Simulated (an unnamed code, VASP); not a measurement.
# Ta5Si3 in two plane-wave programs, part 2 of 2

Wanted: the spread between two codes on one cell, functional and k mesh. The cell is taken from a series of runs on this material, whose earlier steps may have relaxed, scaled, displaced or heated it; both programs get it as it stands.

VASP 6.6.1 and the unnamed code.

So far: Starting point; the unnamed code: relaxation of cell and atoms, PBEsol.

### Step 3. VASP: relaxation of cell and atoms, PBEsol

Level of this step: PBEsol; plane waves and PAW (Ta_pv, Si) (VASP).

The same cell, functional, mesh and smearing now go to VASP, with its own data sets.

Lines of VASP's logs that name or quote its potential files are left out.

INCAR reads:

```
SYSTEM = Ta5Si3
PREC = Accurate
ENCUT = 500
EDIFF = 1E-07
NELM = 120
ISMEAR = 0
SIGMA = 0.1
LREAL = .FALSE.
ALGO = Normal
GGA = PS
NBANDS = 83
LASPH = .TRUE.
LORBIT = 11
LWAVE = .FALSE.
LCHARG = .FALSE.
ISIF = 3
IBRION = 2
NSW = 80
EDIFFG = -0.005
GGA_COMPAT = .FALSE.
NELMIN = 4
KPAR = 4
```

POSCAR reads:

```
Ta5Si3
1.0
   -3.2585000000      3.2585000000      5.9365000000
    3.2585000000     -3.2585000000      5.9365000000
    3.2585000000      3.2585000000     -5.9365000000
Ta Si
10 6
Direct
    0.8160000000      0.3160000000      0.8320000000
    0.3160000000      0.4840000000      0.5000000000
    0.4840000000      0.9840000000      0.1680000000
    0.9840000000      0.8160000000      0.5000000000
    0.6840000000      0.5160000000      0.5000000000
    0.1840000000      0.6840000000      0.1680000000
    0.0160000000      0.1840000000      0.5000000000
    0.5160000000      0.0160000000      0.8320000000
    0.0000000000      0.0000000000      0.0000000000
    0.5000000000      0.5000000000      0.0000000000
    0.2500000000      0.2500000000      0.0000000000
    0.7500000000      0.7500000000      0.0000000000
    0.8750000000      0.3750000000      0.2500000000
    0.3750000000      0.1250000000      0.5000000000
    0.1250000000      0.6250000000      0.7500000000
    0.6250000000      0.8750000000      0.5000000000
```

KPOINTS reads:

```
Automatic mesh
0
Gamma
6 6 6
0 0 0
```

PAW data sets: Ta_pv and Si (PBE family, release 64).

Started as:

```
> mpirun -np 4 vasp_std
```

Numbers of over 12 decimals in the logs are rounded to 6 here.

Output:

```text
[banner, memory and clock lines left out]
running    4 mpi-ranks, on    1 nodes
 distrk:  each k-point on    1 cores,    4 groups
 distr:  one band on    1 cores,    1 groups

 POSCAR found type information on POSCAR TaSi
 POSCAR found :  2 types and      16 ions
|                                                                             |
|               ----> ADVICE to this user running VASP <----                  |
|                                                                             |
|     You enforced a specific xc type in the INCAR file but a different       |
|     [... a line on the potential file left out ...]
|     I HOPE YOU KNOW WHAT YOU ARE DOING!                                     |
|                                                                             |

 LDA part: xc-table for (Slater+PW92), standard interpolation
 POSCAR, INCAR and KPOINTS ok, starting setup
 FFT: planning ... GRIDC
 FFT: planning ... GRID_SOFT
 FFT: planning ... GRID
 WAVECAR not read
 entering main loop
       N       E                     dE             d eps       ncg     rms          rms(c)
DAV:   1     0.124964159386E+04    0.12496E+04   -0.68812E+04  5068   0.158E+03
DAV:   2    -0.101419773666E+03   -0.13511E+04   -0.13114E+04  5415   0.463E+02
DAV:   3    -0.177378223267E+03   -0.75958E+02   -0.73680E+02  6179   0.945E+01
DAV:   4    -0.179711187228E+03   -0.23330E+01   -0.22948E+01  5960   0.148E+01
DAV:   5    -0.179777851463E+03   -0.66664E-01   -0.66395E-01  6192   0.234E+00    0.520E+01
DAV:   6    -0.171668144812E+03    0.81097E+01   -0.24382E+01  5622   0.171E+01    0.235E+01
DAV:   7    -0.170729209916E+03    0.93893E+00   -0.62140E+00  6136   0.896E+00    0.535E+00
DAV:   8    -0.170611004770E+03    0.11821E+00   -0.91400E-01  6175   0.511E+00    0.196E+00
DAV:   9    -0.170573504384E+03    0.37500E-01   -0.17160E-01  6184   0.172E+00    0.588E-01
DAV:  10    -0.170572564577E+03    0.93981E-03   -0.17235E-02  5839   0.525E-01    0.307E-01
DAV:  11    -0.170572434177E+03    0.13040E-03   -0.15273E-03  6336   0.150E-01    0.130E-01
DAV:  12    -0.170572415782E+03    0.18395E-04   -0.34974E-04  6304   0.986E-02    0.222E-02
DAV:  13    -0.170572408204E+03    0.75783E-05   -0.42685E-05  6056   0.278E-02    0.147E-02
DAV:  14    -0.170572406496E+03    0.17078E-05   -0.47323E-06  5976   0.842E-03    0.215E-03
DAV:  15    -0.170572405900E+03    0.59582E-06   -0.46559E-07  5296   0.302E-03    0.168E-03
DAV:  16    -0.170572405896E+03    0.36816E-08   -0.39249E-08  3336   0.831E-04
   1 F= -.17057241E+03 E0= -.17056002E+03  d E =-.170572E+03
[... from here on, the cycles between the ionic steps are left out ...]
   2 F= -.17060995E+03 E0= -.17059727E+03  d E =-.375399E-01
   4 F= -.17066024E+03 E0= -.17064731E+03  d E =-.638268E-02
   5 F= -.17067095E+03 E0= -.17065826E+03  d E =-.170922E-01
   6 F= -.17067671E+03 E0= -.17066395E+03  d E =-.575096E-02
   7 F= -.17067747E+03 E0= -.17066465E+03  d E =-.651619E-02
   8 F= -.17067764E+03 E0= -.17066479E+03  d E =-.166117E-03
   9 F= -.17067774E+03 E0= -.17066490E+03  d E =-.268510E-03
  10 F= -.17067780E+03 E0= -.17066498E+03  d E =-.607706E-04
  11 F= -.17067782E+03 E0= -.17066500E+03  d E =-.815277E-04
 curvature:  -0.38 expect dE=-0.658E-05 dE for cont linesearch -0.110E-08
 trial: gam= 0.07043 g(F)=  0.130E-04 g(S)=  0.444E-05 ort =-0.106E-05 (trialstep = 0.793E+00)
 search vector abs. value=  0.192E-04
 bond charge predicted
       N       E                     dE             d eps       ncg     rms          rms(c)
DAV:   1    -0.170677818753E+03    0.17538E-05   -0.22893E-03  4986   0.211E-01    0.215E-02
DAV:   2    -0.170677829203E+03   -0.10450E-04   -0.17161E-04  5048   0.571E-02    0.756E-03
DAV:   3    -0.170677827983E+03    0.12203E-05   -0.73448E-06  6024   0.118E-02    0.263E-03
DAV:   4    -0.170677827716E+03    0.26655E-06   -0.79772E-07  5202   0.413E-03    0.158E-03
DAV:   5    -0.170677827567E+03    0.14870E-06   -0.83991E-08  3312   0.130E-03    0.109E-03
DAV:   6    -0.170677827415E+03    0.15210E-06   -0.37890E-08  2814   0.731E-04    0.386E-04
DAV:   7    -0.170677827357E+03    0.58521E-07   -0.78917E-09  2709   0.380E-04
  12 F= -.17067783E+03 E0= -.17066500E+03  d E =-.690543E-05
 trial-energy change:   -0.000007  1 .order   -0.000007   -0.000014   -0.000000
 step:   0.8165(harm=  0.8165)  dis= 0.00020  next Energy=  -170.677828 (dE=-0.709E-05)
 reached required accuracy - stopping structural energy minimisation
```

From OUTCAR (step 3):

```text
ion  position               nearest neighbor table
   1  0.816  0.316  0.832-  14 2.62  16 2.62  13 2.62  12 2.71  11 2.71   6 2.83  10 3.01   9 3.01
                             3 3.06   5 3.21   7 3.21   4 3.44   2 3.44   4 3.44   2 3.44   8 3.56
   2  0.316  0.484  0.500-  13 2.62  15 2.62  14 2.62  12 2.71  11 2.71   5 2.83  10 3.01   9 3.01
                             4 3.06   6 3.21   8 3.21   3 3.44   1 3.44   3 3.44   1 3.44   7 3.56
   3  0.484  0.984  0.168-  14 2.62  16 2.62  15 2.62  12 2.71  11 2.71   8 2.83  10 3.01   9 3.01
                             1 3.06   5 3.21   7 3.21   2 3.44   4 3.44   2 3.44   4 3.44   6 3.56
   4  0.984  0.816  0.500-  13 2.62  15 2.62  16 2.62  11 2.71  12 2.71   7 2.83   9 3.01  10 3.01
                             2 3.06   8 3.21   6 3.21   3 3.44   1 3.44   1 3.44   3 3.44   5 3.56
   5  0.684  0.516  0.500-  13 2.62  15 2.62  16 2.62  11 2.71  12 2.71   2 2.83  10 3.01   9 3.01
                             7 3.06   1 3.21   3 3.21   6 3.44   8 3.44   8 3.44   6 3.44   4 3.56
   6  0.184  0.684  0.168-  14 2.62  16 2.62  15 2.62  12 2.71  11 2.71   1 2.83  10 3.01   9 3.01
                             8 3.06   4 3.21   2 3.21   7 3.44   5 3.44   7 3.44   5 3.44   3 3.56
   7  0.016  0.184  0.500-  13 2.62  15 2.62  14 2.62  12 2.71  11 2.71   4 2.83   9 3.01  10 3.01
                             5 3.06   1 3.21   3 3.21   6 3.44   6 3.44   8 3.44   8 3.44   2 3.56
   8  0.516  0.016  0.832-  14 2.62  16 2.62  13 2.62  12 2.71  11 2.71   3 2.83  10 3.01   9 3.01
                             6 3.06   2 3.21   4 3.21   7 3.44   5 3.44   5 3.44   7 3.44   1 3.56
   9  0.000  0.000  0.000-  13 2.58  14 2.58  15 2.58  16 2.58  11 2.97  12 2.97   3 3.01   6 3.01
                             7 3.01   8 3.01   4 3.01   1 3.01   5 3.01   2 3.01
  10  0.500  0.500  0.000-  13 2.58  15 2.58  16 2.58  14 2.58  11 2.97  12 2.97   3 3.01   5 3.01
                             6 3.01   8 3.01   2 3.01   1 3.01   7 3.01   4 3.01
  11  0.250  0.250  0.000-   1 2.71   5 2.71   6 2.71   4 2.71   3 2.71   8 2.71   2 2.71   7 2.71
                             9 2.97  10 2.97
  12  0.750  0.750  0.000-   1 2.71   6 2.71   7 2.71   2 2.71   4 2.71   8 2.71   3 2.71   5 2.71
                             9 2.97  10 2.97
  13  0.875  0.375  0.250-  15 2.30  10 2.58   9 2.58   7 2.62   2 2.62   4 2.62   5 2.62   8 2.62
                             1 2.62
  14  0.375  0.125  0.500-  16 2.30  10 2.58   9 2.58   8 2.62   1 2.62   3 2.62   6 2.62   2 2.62
                             7 2.62
  15  0.125  0.625  0.750-  13 2.30  10 2.58   9 2.58   7 2.62   2 2.62   4 2.62   5 2.62   3 2.62
                             6 2.62
  16  0.625  0.875  0.500-  14 2.30   9 2.58  10 2.58   8 2.62   1 2.62   3 2.62   6 2.62   5 2.62
                             4 2.62

  LATTYP: Found a body centered tetragonal cell.
 ALAT       =     6.5170000000
 C/A-ratio  =     1.8218505447

 Subroutine GETGRP returns: Found 16 space group operations
 (whereof  8 operations were pure point group operations)

The static configuration has the point symmetry C_4h.
 The point group associated with its full space group is D_4h.

 Found     30 irreducible k-points:

   k-points           NKPTS =     30   k-points in BZ     NKDIM =     30   number of bands    NBANDS=     83

   dimension x,y,z NGX =    56 NGY =   56 NGZ =   56
   dimension x,y,z NGXF=   112 NGYF=  112 NGZF=  112

   ENCUT  =  500.0 eV  36.75 Ry    6.06 a.u.  13.70 13.70 13.70*2*pi/ulx,y,z

   NELECT =     134.0000    total number of electrons

 k-points in reciprocal lattice and weights: Automatic mesh
   0.00000000  0.00000000  0.00000000       0.005
   0.16666667  0.00000000  0.00000000       0.037
   0.33333333  0.00000000  0.00000000       0.037
   0.50000000  0.00000000 -0.00000000       0.019
   0.16666667  0.16666667 -0.00000000       0.037
   0.33333333  0.16666667 -0.00000000       0.074
   0.50000000  0.16666667  0.00000000       0.074
  -0.33333333  0.16666667  0.00000000       0.074
  -0.16666667  0.16666667  0.00000000       0.019
[...]
-0.33333333 -0.33333333  0.33333333       0.009
   0.50000000  0.50000000  0.50000000       0.005

 average (electrostatic) potential at core
       1 -34.6019       2 -34.6019       3 -34.6019       4 -34.6019       5 -34.6019
       6 -34.6019       7 -34.6019       8 -34.6019       9 -34.2679      10 -34.2679
      11 -81.0868      12 -81.0868      13 -80.9855      14 -80.9855      15 -80.9855
      16 -80.9855

 E-fermi :   7.9394

 k-point     1 :       0.0000    0.0000    0.0000
  band No.  band energies     occupation
    ...
     63       6.6587      2.00000
     64       6.8206      2.00000
     65       6.9667      2.00000
     66       7.3172      2.00000
     67       7.3172      2.00000
     68       8.4297      0.00000
     69       8.4297      0.00000
     70       8.4961      0.00000
     71       9.1458      0.00000
     72       9.1458      0.00000
    ...

 k-point     2 :       0.1667    0.0000    0.0000
  band No.  band energies     occupation
    ...
     63       6.5084      2.00000
     64       6.5586      2.00000
     65       6.9103      2.00000
     66       7.7332      1.99646
     67       7.8356      1.85802
     68       8.0772      0.05133
     69       8.3408      0.00000
     70       8.4068      0.00000
     71       8.7299      0.00000
     72       9.0085      0.00000
    ...

 k-point     3 :       0.3333    0.0000    0.0000
  band No.  band energies     occupation
    ...
     62       6.3239      2.00000
     63       6.4816      2.00000
     64       6.5334      2.00000
     65       6.7411      2.00000
     66       7.0876      2.00000
     67       8.1159      0.01257
     68       8.3533      0.00000
     69       8.4980      0.00000
     70       8.6714      0.00000
     71       8.8074      0.00000
    ...

  Total       -0.0182658     -0.0182658      0.0018608      0.0000000      0.0000000      0.0000000
  in kB       -0.1169729     -0.1169729      0.0119165      0.0000000      0.0000000      0.0000000
  external PRESSURE =      -0.0740098 kB  Pullay stress =       0.0000000 kB

  energy-cutoff  :      500.00
  volume of cell :      250.19
      direct lattice vectors                 reciprocal lattice vectors
    -3.252662747  3.252662747  5.911868999     0.000000000  0.153720210  0.084575622
     3.252662747 -3.252662747  5.911868999     0.153720210  0.000000000  0.084575622
     3.252662747  3.252662747 -5.911868999     0.153720210  0.153720210  0.000000000

 POSITION                                       TOTAL-FORCE (eV/Angst)
 -----------------------------------------------------------------------------------
      1.07126      4.32392      1.77752         0.000844      0.000844     -0.000651
      2.18140      1.07126      1.77752        -0.000844      0.000844     -0.000651
      2.18140     -1.07126      7.68939        -0.000844     -0.000844     -0.000651
      1.07126      2.18140      7.68939         0.000844     -0.000844     -0.000651
      1.07126      2.18140      4.13435         0.000844     -0.000844      0.000651
      2.18140     -1.07126      4.13435        -0.000844     -0.000844      0.000651
      2.18140      1.07126     -1.77752        -0.000844      0.000844      0.000651
      1.07126      4.32392     -1.77752         0.000844      0.000844      0.000651
     -0.00000      0.00000      0.00000         0.000000     -0.000000      0.000000
      0.00000      0.00000      5.91187         0.000000     -0.000000      0.000000
      0.00000      0.00000      2.95593        -0.000000     -0.000000      0.000000
      0.00000      0.00000      8.86780         0.000000     -0.000000      0.000000
     -0.84662      2.40605      5.91187         0.000208      0.000208      0.000000
      0.84662      2.40605      0.00000        -0.000208      0.000208      0.000000
      4.09928      0.84662     -0.00000        -0.000208     -0.000208      0.000000
      2.40605      0.84662      5.91187         0.000208     -0.000208      0.000000
 -----------------------------------------------------------------------------------
    total drift:                                0.000000      0.000000     -0.000000

  FREE ENERGIE OF THE ION-ELECTRON SYSTEM (eV)
  ---------------------------------------------------
  free  energy   TOTEN  =      -170.6778273568 eV

  energy  without entropy=     -170.6521760040  energy(sigma->0) =     -170.66500168

 reached required accuracy - stopping structural energy minimisation

 total charge
# of ion       s       p       d       tot
------------------------------------------
    1        0.307   6.187   2.403   8.898
    2        0.307   6.187   2.403   8.898
    3        0.307   6.187   2.403   8.898
    4        0.307   6.187   2.403   8.898
    5        0.307   6.187   2.403   8.898
    6        0.307   6.187   2.403   8.898
    7        0.307   6.187   2.403   8.898
    8        0.307   6.187   2.403   8.898
    9        0.327   6.236   2.485   9.047
   10        0.327   6.236   2.485   9.047
   11        0.727   0.942   0.000   1.669
   12        0.727   0.942   0.000   1.669
   13        0.750   1.037   0.000   1.787
   14        0.750   1.037   0.000   1.787
   15        0.750   1.037   0.000   1.787
   16        0.750   1.037   0.000   1.787
--------------------------------------------------
tot          7.563  68.000  24.197  99.760

[... 3 further parts left out ...]
```

### Step 4. Comparison

Known differences besides the potentials themselves: the data sets hold 154 valence electrons in the unnamed code (on its default PAW (the set named soft_2) files) and 134 in VASP; the cutoff is 420 eV in the unnamed code and 500 eV in VASP; the unnamed code makes its cores anew for this functional, VASP keeps those of its PBE data sets; the unnamed code adds a Pulay correction to the stress that steers its cell, VASP none. Total energies have different zeros and are not compared.

Compared:

| quantity | unnamed code | VASP | difference |
| --- | --- | --- | --- |
| volume (Å³) | 249.86 | 250.19 | -0.13 % |
| edge a after relaxation, in the typed setting (Å) | 7.488 | 7.491 | -0.04 % |

### Step 5. Summary of results

```yaml
difference_in_volume_relaxation_of_cell_and_atoms_pbesol: -0.13 %
```

What this shows: The difference in volume is -0.13 % (relaxation of cell and atoms, PBEsol), within the 1.2 % picked in this series as the mark of a large difference, as far as the stopping tolerances let one tell. The data sets hold unlike numbers of valence electrons (154 in the unnamed code and 134 in VASP), so part of the differences may come from the potentials. 1 further pair of this series is not shown here. Such differences can come from data sets, numerical settings and the points named under the comparisons, not from the functional's error against experiment.

[Lines on the potential files, build, host, timing and source positions are cut from VASP's logs without a mark.]

[Logs are printed without paths, hosts, clocks, repeated set-up lines and the standing remarks that a program may print on its own settings, such as how far it seeks lower states.]

[Hosts, paths, dates, database ids (printed as entryN), source tags and the programs' standing remarks are cut or masked in the printed files.]

[VASP runs that did not converge can be left out without a line of their own.]
